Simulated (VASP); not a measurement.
# YVO4 (I4_1/amd) in VASP: single point with r2SCAN

Aim: the single point of YVO4 with r2SCAN.

Program: VASP 6.6.1. These are calculated values, not measurements. Logs are shortened: lines on timing, memory, paths and dates and some standing lists are left out, and cuts for length are marked.

## 1. The cell of the first run

The structure is tetragonal, space group I4_1/amd (No. 141). Conventional cell: a = 7.128 Å, b = 7.128 Å, c = 6.284 Å, α = 90.00°, β = 90.00°, γ = 90.00°. Y (site symmetry -4m2) has 8 O at 2.30 to 2.43 Å within 3.0 Å. V (site symmetry -4m2) has 4 O at 1.71 Å within 2.3 Å. O (site symmetry m) has 1 V at 1.71 Å within 2.3 Å.

## 2. Single point, r2SCAN

File POSCAR:

```
YVO4
1.0
   -3.5640282666      3.5640282666      3.1420668322
    3.5640282666     -3.5640282666      3.1420668322
    3.5640282666      3.5640282666     -3.1420668322
Y V O
2 2 8
Direct
    0.0000000000      0.0000000000      0.0000000000
    0.7500000000      0.2500000000      0.5000000000
    0.5000000000      0.5000000000      0.0000000000
    0.2500000000      0.7500000000      0.5000000000
    0.5104650829      0.3263993298      0.1840657531
    0.0763993298      0.3923335767      0.3159342469
    0.1423335767      0.3263993298      0.8159342469
    0.0763993298      0.7604650829      0.6840657531
    0.2395349171      0.9236006702      0.3159342469
    0.6736006702      0.4895349171      0.8159342469
    0.6076664233      0.9236006702      0.6840657531
    0.6736006702      0.8576664233      0.1840657531
```

File INCAR.step1:

```
PREC = Accurate
ENCUT = 520
ISMEAR = 0
SIGMA = 0.01
LREAL = F
LASPH = T
NELM = 60
NBANDS = 60
GGA = PE
ALGO = Normal
EDIFF = 1E-4
LWAVE = T
LCHARG = F
```

File INCAR.step2:

```
PREC = Accurate
ENCUT = 520
EDIFF = 1E-6
ISMEAR = 0
SIGMA = 0.01
LREAL = F
LASPH = T
NELM = 60
ALGO = Normal
ISIF = 2
LWAVE = F
LCHARG = F
METAGGA = R2SCAN
LMIXTAU = T
NBANDS = 60
ISTART = 1
```

File KPOINTS:

```
regular mesh
0
Gamma
  4 4 4
```

Potentials or basis: VASP PAW PBE potentials, release 64 (Y_sv, V_sv, O).

Run with:

```console
cat potpaw_PBE.64/Y_sv/POTCAR potpaw_PBE.64/V_sv/POTCAR potpaw_PBE.64/O/POTCAR > POTCAR
cp INCAR.step1 INCAR
mpirun -np 1 vasp_std > vasp.out
cp INCAR.step2 INCAR
mpirun -np 1 vasp_std > vasp.out
```

OUTCAR:

```text
PREC = Accurate
   ENCUT = 520
   EDIFF = 1E-6
   ISMEAR = 0
   LREAL = F
   LASPH = T
   NELM = 60
   ISIF = 2
   METAGGA = R2SCAN
   ISTART = 1

 ion  position               nearest neighbor table
   1  0.000  0.000  0.000-   6 2.30   8 2.30   9 2.30  11 2.30   7 2.43   5 2.43  12 2.43  10 2.43
                             3 3.14   3 3.14   2 3.89   2 3.89   2 3.89   2 3.89
   2  0.750  0.250  0.500-   5 2.30   7 2.30  10 2.30  12 2.30   6 2.43  11 2.43   8 2.43   9 2.43
                             4 3.14   4 3.14   1 3.89   1 3.89   1 3.89   1 3.89
   3  0.500  0.500  0.000-   5 1.71   7 1.71  10 1.71  12 1.71   1 3.14   1 3.14
   4  0.250  0.750  0.500-   6 1.71   8 1.71   9 1.71  11 1.71   2 3.14   2 3.14
   5  0.510  0.326  0.184-   3 1.71   2 2.30   1 2.43
   6  0.076  0.392  0.316-   4 1.71   1 2.30   2 2.43
   7  0.142  0.326  0.816-   3 1.71   2 2.30   1 2.43
   8  0.076  0.760  0.684-   4 1.71   1 2.30   2 2.43
   9  0.240  0.924  0.316-   4 1.71   1 2.30   2 2.43
  10  0.674  0.490  0.816-   3 1.71   2 2.30   1 2.43
  11  0.608  0.924  0.684-   4 1.71   1 2.30   2 2.43
  12  0.674  0.858  0.184-   3 1.71   2 2.30   1 2.43

  LATTYP: Found a body centered tetragonal cell.
 ALAT       =     7.1280565332
 C/A-ratio  =     0.8816054748

  Lattice vectors:

 A1 = (  -3.5640282666,   3.5640282666,   3.1420668322)
 A2 = (   3.5640282666,  -3.5640282666,   3.1420668322)
 A3 = (   3.5640282666,   3.5640282666,  -3.1420668322)

Analysis of symmetry for initial positions (statically):
=====================================================================
 Subroutine PRICEL returns:
 Original cell was already a primitive cell.

 Routine SETGRP: Setting up the symmetry group for a
 body centered tetragonal supercell.

 Subroutine GETGRP returns: Found 16 space group operations
 (whereof  8 operations were pure point group operations)
 out of a pool of 16 trial point group operations.

The static configuration has the point symmetry D_2d.
 The point group associated with its full space group is D_4h.

Analysis of symmetry for dynamics (positions and initial velocities):
=====================================================================
 Subroutine PRICEL returns:
 Original cell was already a primitive cell.

 Routine SETGRP: Setting up the symmetry group for a
 body centered tetragonal supercell.

[... 123 lines left out ...]
   PSTRESS=    0.0 pullay stress
   NELECT =      96.0000    total number of electrons
   NUPDOWN=      -1.0000    fix difference up-down
   EMIN   =  10.00;   EMAX   =-10.00  energy-range for DOS
   EFERMI =   0.00;   METHOD = LEGACY
   ISMEAR =     0;   SIGMA  =   0.01  broadening in eV -4-tet -1-fermi 0-gaus
   EFERMI_NEDOS =   21; number of points for ismear=-14 and -15
   IALGO  =     38    algorithm
   IMIX   =      4    mixing-type and parameters
     AMIX     =   0.40;   BMIX     =  1.00
     AMIX_MAG =   1.60;   BMIX_MAG =  1.00
  volume/ion in A,a.u.               =      13.30        89.78
  Fermi-wavevector in a.u.,A,eV,Ry     =   1.381803  2.611228 25.978671  1.909378
  Thomas-Fermi vector in A             =   2.506553
   LORBIT       =      0    0 simple, 1 ext, 2 COOP (PROOUT), +10 PAW based schemes
   METAGGA = R2SCAN    functional components
   LHFCALC =     F    Hartree Fock is set to
   AEXX    =    0.0000 exact exchange contribution
   IVDW    =     0    specifies the selected vdW correction
   LEPSILON=     F    determine dielectric tensor
   LRPA    =     F    only Hartree local field effects (RPA)
 non-spin polarized calculation
 Gauss-broadening in eV      SIGMA  =   0.01
  energy-cutoff  :      520.00
  volume of cell :      159.65
 maximum number of plane-waves:      4320
 NGX is ok and might be reduce to    48
   NGX = 23   NGY = 23   NGZ = 23

 number of electron      96.0000019 magnetization

 Free energy of the ion-electron system (eV)
  ---------------------------------------------------
  ext. energy  EPLUGINS =         0.00000000
  ---------------------------------------------------
  free energy    TOTEN  =      -156.27756420 eV

  energy without entropy =     -156.27756420  energy(sigma->0) =     -156.27756420

 E-fermi :   1.0793     XC(G=0): -10.8446

 val. band max:        0.9888343663   @ k =   0.0000   0.0000   0.0000
 cond. band min:       4.3286209049   @ k =   0.0000   0.0000   0.0000
 fundamental gap:      3.3397865386
 Fermi energy:         1.0793079013

 k-point     1 :       0.0000    0.0000    0.0000
  band No.  band energies     occupation
      1     -65.0557      2.00000
      2     -65.0552      2.00000
      3     -39.9199      2.00000
      4     -39.8947      2.00000
      5     -38.0246      2.00000
      6     -38.0243      2.00000
[... 808 lines left out ...]
     59       8.7197      0.00000
     60       8.7197      0.00000

------------------------ aborting loop because EDIFF is reached ----------------------------------------

  FORCE on cell =-STRESS in cart. coord.  units (eV):
  Direction    XX          YY          ZZ          XY          YZ          ZX
  --------------------------------------------------------------------------------------
  -------------------------------------------------------------------------------------
  Total        0.7941680      0.7941680      1.3004248      0.0000000      0.0000000      0.0000000
  in kB        7.9701276      7.9701276     13.0508297      0.0000000      0.0000000      0.0000000
  external PRESSURE =       9.6636950 kB  Pullay stress =       0.0000000 kB

 VOLUME and BASIS-vectors are now :
 -----------------------------------------------------------------------------
  energy-cutoff  :      520.00
  volume of cell :      159.65
      direct lattice vectors                 reciprocal lattice vectors
    -3.564028267  3.564028267  3.142066832     0.000000000  0.140290694  0.159130925
     3.564028267 -3.564028267  3.142066832     0.140290694  0.000000000  0.159130925
     3.564028267  3.564028267 -3.142066832     0.140290694  0.140290694  0.000000000

 POSITION                                       TOTAL-FORCE (eV/Angst)
 -----------------------------------------------------------------------------------
      0.00000      0.00000      0.00000        -0.000000      0.000000      0.000000
     -0.00000      3.56403      1.57103        -0.000000      0.000000      0.000000
      0.00000      0.00000      3.14207        -0.000000      0.000000      0.000000
      3.56403     -0.00000      1.57103        -0.000000      0.000000      0.000000
      0.00000      1.31203      2.05114        -0.000000      0.170768     -0.124788
      2.25200     -0.00000      0.48010        -0.170768     -0.000000     -0.124788
      3.56403      2.25200     -1.09093        -0.000000     -0.170768     -0.124788
      4.87606      0.00000      0.48010         0.170768      0.000000     -0.124788
      3.56403     -1.31203      2.66196        -0.000000     -0.170768      0.124788
      2.25200      3.56403      1.09093        -0.170768     -0.000000      0.124788
      3.56403      1.31203      2.66196         0.000000      0.170768      0.124788
      1.31203      0.00000      4.23300         0.170768      0.000000      0.124788
 -----------------------------------------------------------------------------------
    total drift:                                0.000000     -0.000000      0.000000

  FREE ENERGIE OF THE ION-ELECTRON SYSTEM (eV)
  ---------------------------------------------------
  free  energy   TOTEN  =      -156.2775641950 eV

  energy  without entropy=     -156.2775641950  energy(sigma->0) =     -156.27756420
```

OSZICAR.step1:

```text
N       E                     dE             d eps       ncg     rms          rms(c)
DAV:   1     0.104431844227E+04    0.10443E+04   -0.53916E+04  1568   0.165E+03
DAV:   2    -0.360999930653E+02   -0.10804E+04   -0.10335E+04  1828   0.466E+02
DAV:   3    -0.133067946537E+03   -0.96968E+02   -0.96338E+02  1968   0.144E+02
DAV:   4    -0.136141617980E+03   -0.30737E+01   -0.30677E+01  2304   0.228E+01
DAV:   5    -0.136245234066E+03   -0.10362E+00   -0.10357E+00  2192   0.368E+00    0.850E+01
DAV:   6    -0.117468570977E+03    0.18777E+02   -0.17911E+02  2140   0.903E+01    0.496E+01
DAV:   7    -0.112312946631E+03    0.51556E+01   -0.13956E+02  2004   0.930E+01    0.501E+01
DAV:   8    -0.109726247949E+03    0.25867E+01   -0.18628E+01  1812   0.185E+01    0.279E+01
DAV:   9    -0.107312287291E+03    0.24140E+01   -0.75807E+00  2184   0.225E+01    0.817E+00
DAV:  10    -0.107156049556E+03    0.15624E+00   -0.22226E+00  2020   0.850E+00    0.413E+00
DAV:  11    -0.107135557053E+03    0.20493E-01   -0.12785E-01  1880   0.303E+00    0.948E-01
DAV:  12    -0.107135805357E+03   -0.24830E-03   -0.11400E-02  2052   0.652E-01    0.507E-01
DAV:  13    -0.107135252877E+03    0.55248E-03   -0.20386E-03  2080   0.474E-01    0.184E-01
DAV:  14    -0.107135172903E+03    0.79974E-04   -0.84972E-04  1808   0.212E-01
   1 F= -.10713517E+03 E0= -.10713517E+03  d E =-.276937E-37
```

Run time: 9.5 min. Hardware: 1 thread of AMD EPYC 7R13 (Zen 3), shared host; peak memory 0.39 GiB.

What came out:

```yaml
Free_energy: -156.2776 eV
Pressure: 1.0 GPa
Largest_force: 0.212 eV/Å
Band_gap_on_the_k_mesh: 3.34 eV, direct
```

Forces on the atoms (eV/Å):
```
Y    0.000  0.000  0.000
Y    0.000  0.000  0.000
V    0.000  0.000  0.000
V    0.000  0.000  0.000
O    0.000  0.171 -0.125
O   -0.171  0.000 -0.125
O    0.000 -0.171 -0.125
O    0.171  0.000 -0.125
O    0.000 -0.171  0.125
O   -0.171  0.000  0.125
O    0.000  0.171  0.125
O    0.171  0.000  0.125
```

Stress tensor (GPa, compression positive):
```
0.80 0.00 0.00
0.00 0.80 0.00
0.00 0.00 1.31
```

Caveat: the PAW data sets were made with another functional, which shifts forces and pressure a little. r2SCAN opens gaps a little over a GGA but as a rule still falls short of measured ones.
